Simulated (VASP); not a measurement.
# ZnCu2SnS4: S into a neighbouring S vacancy, part 3 of 4

Aim: the barrier for one hop in ZnCu2SnS4: S into a neighbouring S vacancy. The start is a cell from a database of measured crystal structures.

VASP 6.6.1; LDA, no spin polarisation; plane waves and PAW (Sn, Zn, Cu, S).

So far. Step 2 (Relax the host): The run ended after 8 ionic steps, 0.241 eV below its first step, once forces and stress met EDIFFG = -0.02. Step 3 (Relax the host again, on a new basis): The start already met the threshold, so nothing moved.

### Step 4. Relax the start (continued)

Relaxation path (22 of 23):

```csv
step,energy less that of the first step (eV),largest force (eV/Å)
1,0.0000,2.6085
2,-0.3621,1.5949
3,-0.4934,0.8011
4,-0.4991,0.6360
5,-0.5926,0.5354
6,-0.6626,0.6354
7,-0.7485,0.4716
8,-0.8633,0.6156
9,-0.9360,0.4336
10,-0.9637,0.4324
11,-1.0015,0.3341
13,-1.0328,0.2029
14,-1.0391,0.2830
15,-1.0533,0.1316
16,-1.0538,0.1536
17,-1.0592,0.0996
18,-1.0594,0.1348
19,-1.0615,0.0530
20,-1.0615,0.0518
21,-1.0631,0.0515
22,-1.0633,0.0511
23,-1.0644,0.0409
```

The atoms that moved most (Å):

```csv
atom,dx,dy,dz,length
Cu8,0.301,0.311,0.351,0.557
Sn1,0.313,0.201,-0.385,0.535
Cu5,-0.382,0.199,-0.235,0.490
Zn3,0.099,-0.332,-0.210,0.405
S11,-0.015,-0.158,-0.081,0.179
S12,-0.117,-0.076,0.097,0.170
Cu7,-0.027,-0.087,0.112,0.145
S15,-0.093,0.024,0.101,0.140
```

The relaxed structure:

```cif
data_structure
_symmetry_space_group_name_H-M 'P 1'
_symmetry_Int_Tables_number 1
_cell_length_a 6.5144
_cell_length_b 6.5144
_cell_length_c 13.0289
_cell_angle_alpha 131.749
_cell_angle_beta 131.749
_cell_angle_gamma 70.626
_cell_volume 301.51
loop_
_atom_site_label
_atom_site_type_symbol
_atom_site_fract_x
_atom_site_fract_y
_atom_site_fract_z
_atom_site_occupancy
Sn1 Sn 0.50530 0.52452 0.05047 1
Sn2 Sn 0.50225 0.49487 0.49688 1
Zn3 Zn 0.17082 0.74748 0.22822 1
Zn4 Zn 0.25145 0.75987 0.74950 1
Cu5 Cu 0.76375 0.15259 0.23116 1
Cu6 Cu 0.74948 0.25457 0.74808 1
Cu7 Cu 0.99323 0.00254 0.98732 1
Cu8 Cu 0.09815 0.09034 0.55931 1
S9 S 0.63693 0.63050 0.76039 1
S10 S 0.89072 0.36463 0.48898 1
S11 S 0.84882 0.35778 0.98121 1
S12 S 0.09869 0.10494 0.22187 1
S13 S 0.10641 0.11838 0.73784 1
S14 S 0.35770 0.87148 0.98914 1
S15 S 0.38013 0.89145 0.49601 1
```

This step gave:

- electronic cycles: 206
- electrons: 118
- free energy (TOTEN): -70.3185 eV
- energy at zero smearing: -70.3189 eV
- Fermi energy: 4.282 eV

The run ended after 23 ionic steps, 1.064 eV below its first step, once the forces on the free atoms met EDIFFG = -0.05.

A spacing of under 0.3 eV between levels on this mesh is not given as a gap, since the run was smeared as a metal.

### Step 5. Relax the end

The end state is relaxed in the same way, so that both ends share their errors.

INCAR reads:

```
SYSTEM = Zn2Cu4Sn2S7
PREC = Normal
ENCUT = 300
EDIFF = 1E-05
NELM = 120
ISMEAR = 1
SIGMA = 0.15
LREAL = Auto
ALGO = Fast
GGA = CA
NBANDS = 74
LASPH = .TRUE.
LORBIT = 11
LWAVE = .FALSE.
LCHARG = .FALSE.
KPAR = 3
IBRION = 2
NSW = 60
ISIF = 2
EDIFFG = -0.05
POTIM = 0.4
MAXMIX = 40
ISYM = 0
```

POSCAR reads:

```
Zn2Cu4Sn2S7
1.0
   -2.6626997803      2.6626997803      5.3158132472
    2.6626997803     -2.6626997803      5.3158132472
    5.3253995606      5.3253995606    -10.6316264944
Sn Zn Cu S
2 2 4 7
Direct
    0.4991812216      0.4994061692      0.0002461210
    0.5039504281      0.5028334457      0.5027883636
    0.2518044848      0.7459837666      0.2498374245
    0.2476950865      0.7550220411      0.7496382867
    0.7447197139      0.2493341486      0.2476174326
    0.7491768192      0.2483555134      0.7506138387
   -0.0001284829     -0.0050368754     -0.0017046393
   -0.0002492239     -0.0022172036      0.5018684516
    0.6431146136      0.6306293657      0.7678464589
    0.8943651214      0.3583566468      0.4954693379
    0.8869791720      0.3615019530      0.9966133612
    0.0998795944      0.1099821425      0.2338871128
   -0.3692980652     -0.3712874211      0.2623703412
    0.3711148132      0.9020193163      0.0073567097
    0.3723208524      0.9007817966      0.5052554039
```

KPOINTS reads:

```
Automatic mesh
0
Gamma
4 4 4
0 0 0
```

The projector-augmented-wave data sets are Sn, Zn, Cu and S (LDA family, release 64).

Started as:

```sh
mpirun -np 3 vasp_std
```

The log of the run:

```text
[... set-up lines as in an earlier step ...]
 entering main loop
       N       E                     dE             d eps       ncg     rms          rms(c)
DAV:   1     0.894569386460E+03    0.89457E+03   -0.35101E+04  5328   0.119E+03
DAV:   2     0.704226186242E+02   -0.82415E+03   -0.78932E+03  5430   0.339E+02
DAV:   3    -0.627586448463E+02   -0.13318E+03   -0.12850E+03  6806   0.154E+02
DAV:   4    -0.743171908497E+02   -0.11559E+02   -0.11412E+02  8328   0.483E+01
DAV:   5    -0.745634546257E+02   -0.24626E+00   -0.24573E+00  8328   0.781E+00    0.243E+01
RMM:   6    -0.729442101977E+02    0.16192E+01   -0.68795E+01  5341   0.610E+01    0.164E+01
RMM:   7    -0.690649386813E+02    0.38793E+01   -0.23320E+01  5741   0.368E+01    0.979E+00
RMM:   8    -0.692821393854E+02   -0.21720E+00   -0.39337E+00  6348   0.779E+00    0.360E+00
RMM:   9    -0.691628317538E+02    0.11931E+00   -0.12438E+00  5823   0.693E+00    0.152E+00
RMM:  10    -0.691514922374E+02    0.11340E-01   -0.44688E-01  5870   0.381E+00    0.716E-01
RMM:  11    -0.691709184238E+02   -0.19426E-01   -0.25715E-01  7161   0.154E+00    0.632E-01
RMM:  12    -0.691704357182E+02    0.48271E-03   -0.23313E-02  6673   0.586E-01    0.315E-01
RMM:  13    -0.691701966340E+02    0.23908E-03   -0.92639E-03  6106   0.462E-01    0.207E-01
RMM:  14    -0.691696114718E+02    0.58516E-03   -0.18732E-03  5516   0.308E-01    0.409E-02
RMM:  15    -0.691696696705E+02   -0.58199E-04   -0.12446E-03  6473   0.118E-01    0.316E-02
RMM:  16    -0.691696866985E+02   -0.17028E-04   -0.22588E-04  6014   0.574E-02    0.390E-02
RMM:  17    -0.691696782015E+02    0.84970E-05   -0.10943E-04  4972   0.659E-02    0.150E-02
RMM:  18    -0.691696756280E+02    0.25735E-05   -0.18491E-05  3306   0.280E-02
   1 F= -.69169676E+02 E0= -.69172937E+02  d E =-.691697E+02
 curvature:   0.00 expect dE= 0.000E+00 dE for cont linesearch  0.000E+00
 trial: gam= 0.00000 g(F)=  0.483E+00 g(S)=  0.000E+00 ort = 0.000E+00 (trialstep = 0.100E+01)
 search vector abs. value=  0.483E+00
 bond charge predicted
       N       E                     dE             d eps       ncg     rms          rms(c)
DAV:   1    -0.694503020166E+02   -0.28062E+00   -0.15891E+01  5708   0.137E+01    0.220E+00
RMM:   2    -0.695442039653E+02   -0.93902E-01   -0.10261E+00  6559   0.543E+00    0.937E-01
RMM:   3    -0.695556104585E+02   -0.11406E-01   -0.27818E-01  6662   0.239E+00    0.736E-01
RMM:   4    -0.695572987636E+02   -0.16883E-02   -0.48761E-02  6853   0.109E+00    0.700E-01
RMM:   5    -0.695562395622E+02    0.10592E-02   -0.14733E-02  6465   0.435E-01    0.576E-01
RMM:   6    -0.695582921108E+02   -0.20525E-02   -0.31210E-02  6411   0.621E-01    0.420E-01
RMM:   7    -0.695553394536E+02    0.29527E-02   -0.29623E-03  5601   0.319E-01    0.259E-01
RMM:   8    -0.695543470451E+02    0.99241E-03   -0.20462E-03  6096   0.137E-01    0.166E-01
RMM:   9    -0.695539246750E+02    0.42237E-03   -0.35241E-03  6432   0.249E-01    0.440E-02
RMM:  10    -0.695539354416E+02   -0.10767E-04   -0.33813E-04  5386   0.120E-01    0.393E-02
RMM:  11    -0.695539481900E+02   -0.12748E-04   -0.30631E-04  6030   0.700E-02    0.133E-02
RMM:  12    -0.695539517336E+02   -0.35437E-05   -0.47055E-05  4077   0.275E-02
   2 F= -.69553952E+02 E0= -.69554733E+02  d E =-.384276E+00
[... from here on, the cycles between the ionic steps are left out ...]
   3 F= -.69730952E+02 E0= -.69731501E+02  d E =-.561277E+00
   4 F= -.69739852E+02 E0= -.69740384E+02  d E =-.570176E+00
   5 F= -.69828444E+02 E0= -.69829003E+02  d E =-.885920E-01
   6 F= -.69920543E+02 E0= -.69920964E+02  d E =-.180691E+00
   7 F= -.69998719E+02 E0= -.69999109E+02  d E =-.781759E-01
   8 F= -.70115782E+02 E0= -.70116174E+02  d E =-.195239E+00
   9 F= -.70188070E+02 E0= -.70188470E+02  d E =-.722878E-01
  10 F= -.70208640E+02 E0= -.70209051E+02  d E =-.928582E-01
  11 F= -.70251620E+02 E0= -.70252071E+02  d E =-.429797E-01
  12 F= -.70257268E+02 E0= -.70257749E+02  d E =-.486275E-01
  13 F= -.70285237E+02 E0= -.70285654E+02  d E =-.279693E-01
  14 F= -.70288995E+02 E0= -.70289375E+02  d E =-.317273E-01
  15 F= -.70302341E+02 E0= -.70302716E+02  d E =-.133461E-01
  16 F= -.70303580E+02 E0= -.70303952E+02  d E =-.145847E-01
  17 F= -.70311909E+02 E0= -.70312311E+02  d E =-.832944E-02
  18 F= -.70312929E+02 E0= -.70313347E+02  d E =-.934977E-02
  19 F= -.70315215E+02 E0= -.70315620E+02  d E =-.228559E-02
 trial-energy change:   -0.002286  1 .order   -0.002062   -0.004723    0.000600
 step:   2.1062(harm=  2.0575)  dis= 0.00635  next Energy=   -70.315242 (dE=-0.231E-02)
 bond charge predicted
       N       E                     dE             d eps       ncg     rms          rms(c)
DAV:   1    -0.703151539452E+02    0.63299E-04   -0.20061E-02  6080   0.519E-01    0.525E-02
RMM:   2    -0.703151791962E+02   -0.25251E-04   -0.35291E-04  5981   0.119E-01    0.243E-02
RMM:   3    -0.703151884385E+02   -0.92423E-05   -0.12340E-04  5194   0.507E-02    0.156E-02
RMM:   4    -0.703151891346E+02   -0.69619E-06   -0.15829E-05  3334   0.330E-02
  20 F= -.70315189E+02 E0= -.70315595E+02  d E =-.225982E-02
 curvature:  -2.02 expect dE=-0.142E-02 dE for cont linesearch -0.176E-04
 trial: gam= 0.24086 g(F)=  0.701E-03 g(S)=  0.000E+00 ort = 0.190E-03 (trialstep = 0.228E+01)
 search vector abs. value=  0.103E-02
 reached required accuracy - stopping structural energy minimisation
```

Elapsed: 11 min, on 3 MPI ranks of Intel Xeon 6975P-C (Granite Rapids), shared host; peak memory 1 GiB.

OUTCAR, selected parts (step 5):

```text
   NELECT =     118.0000    total number of electrons

 E-fermi :   4.2864

 k-point     1 :       0.0000    0.0000    0.0000
  band No.  band energies     occupation
    ...
     55       3.3942      2.00000
     56       3.7232      2.00000
     57       3.9657      2.00997
     58       3.9846      2.01537
     59       4.1328      2.05494
     60       4.4318     -0.04322
     61       5.7381     -0.00000
     62       6.3701     -0.00000
     63       6.7614     -0.00000
     64       6.9853     -0.00000
    ...

  Total       -1.0490064     -1.0971862     -1.7434657      0.6776659     -0.5486796     -1.0076550
  in kB       -5.5742264     -5.8302451     -9.2644552      3.6009915     -2.9155823     -5.3544929
  external PRESSURE =      -6.8896422 kB  Pullay stress =       0.0000000 kB

 POSITION                                       TOTAL-FORCE (eV/Angst)
 -----------------------------------------------------------------------------------
      5.01565      5.10207     -5.69387        -0.031648     -0.010770      0.000013
      2.67426      2.65728      0.00333         0.037770     -0.016572      0.001461
      2.64728      0.02849      2.71070        -0.020082     -0.005699      0.009248
      5.24989      2.96762     -2.85233         0.007584      0.017586     -0.033365
      0.00798      2.67610      2.69597        -0.012842     -0.018476     -0.001925
      3.05532      5.13356     -2.91500         0.007968      0.033918     -0.001867
      0.03668      0.08335      0.08526         0.013135     -0.007127      0.046302
      2.37104      2.34830      5.68069         0.010544     -0.018815     -0.024013
      4.11091      4.14888     -1.29021         0.027871      0.027823      0.012761
      1.31781      4.04870      1.47694        -0.013378      0.006148      0.013398
     -1.30490      1.43003      6.63746        -0.029543     -0.027887     -0.002894
      1.28745      1.24753     -1.36857         0.009060      0.023627      0.015997
      1.36981      1.42057      3.98667         0.002372      0.023269     -0.042179
      1.41310     -1.21596      6.60803        -0.015482     -0.000887      0.014321
      4.11254      1.33601      1.46287         0.006673     -0.026139     -0.007257
 -----------------------------------------------------------------------------------
    total drift:                                0.019857     -0.005534      0.007801

  FREE ENERGIE OF THE ION-ELECTRON SYSTEM (eV)
  ---------------------------------------------------
  free  energy   TOTEN  =       -70.3151891346 eV

  energy  without entropy=      -70.3164074893  energy(sigma->0) =      -70.31559525

[... 6 parts as in an earlier step ...]

[... 9 further parts left out ...]
```

Relaxation path:

```csv
step,energy less that of the first step (eV),largest force (eV/Å)
1,0.0000,2.5830
2,-0.3843,1.7022
3,-0.5613,0.7598
4,-0.5702,0.6901
5,-0.6588,0.4970
6,-0.7509,0.6810
7,-0.8290,0.4828
8,-0.9461,0.4819
9,-1.0184,0.4071
10,-1.0390,0.5178
11,-1.0819,0.3219
12,-1.0876,0.4125
13,-1.1156,0.2061
14,-1.1193,0.2684
15,-1.1327,0.1482
16,-1.1339,0.1738
17,-1.1422,0.0717
18,-1.1433,0.1122
19,-1.1455,0.0536
20,-1.1455,0.0487
```

The atoms that moved most (Å):

```csv
atom,dx,dy,dz,length
Cu8,-0.296,-0.330,0.398,0.596
Sn1,-0.312,-0.224,-0.368,0.532
Cu6,0.392,-0.197,-0.237,0.499
Zn4,-0.093,0.326,-0.213,0.401
S14,-0.040,0.159,-0.082,0.183
S10,0.106,-0.017,0.085,0.138
Cu7,0.059,0.079,0.095,0.137
S11,0.112,0.049,-0.035,0.127
```

The relaxed structure:

```xyz
15
Lattice="-2.6627 2.6627 5.3158 2.6627 -2.6627 5.3158 5.3254 5.3254 -10.6316" Properties=species:S:1:pos:R:3 pbc="T T T"
Sn   -0.3098   -0.2233    4.9378
Sn    2.6743    2.6573    0.0033
Zn    2.6473    0.0285    2.7107
Zn    5.2499    2.9676   -2.8523
Cu    0.0080    2.6761    2.6960
Cu    3.0553    5.1336   -2.9150
Cu    0.0367    0.0833    0.0853
Cu    2.3710    2.3483   -4.9509
S     4.1109    4.1489   -1.2902
S     1.3178    4.0487    1.4769
S     4.0205    6.7554   -3.9942
S     1.2875    1.2475   -1.3686
S     1.3698    1.4206   -6.6450
S     1.4131   -1.2160    6.6080
S     4.1125    1.3360    1.4629
```

Numbers from this step:

```
electronic cycles       : 185
free energy (TOTEN)     : -70.3152 eV
energy at zero smearing : -70.3156 eV
Fermi energy            : 4.286 eV
```

The run ended after 20 ionic steps, 1.146 eV below its first step, once the forces on the free atoms met EDIFFG = -0.05.

A spacing of under 0.3 eV between levels on this mesh is not given as a gap, since the run was smeared as a metal.

(Part 3 of 4 ends here.)

[Lines on the potential files, build, host, timing and source positions are cut from VASP's logs without a mark.]

[Logs are printed without paths, hosts, clocks, repeated set-up lines and the standing remarks that a program may print on its own settings, such as how far it seeks lower states.]

[Hosts, paths, dates, database ids (printed as entryN), source tags and the programs' standing remarks are cut or masked in the printed files.]

[Runs that stopped without an error message from VASP are left out.]
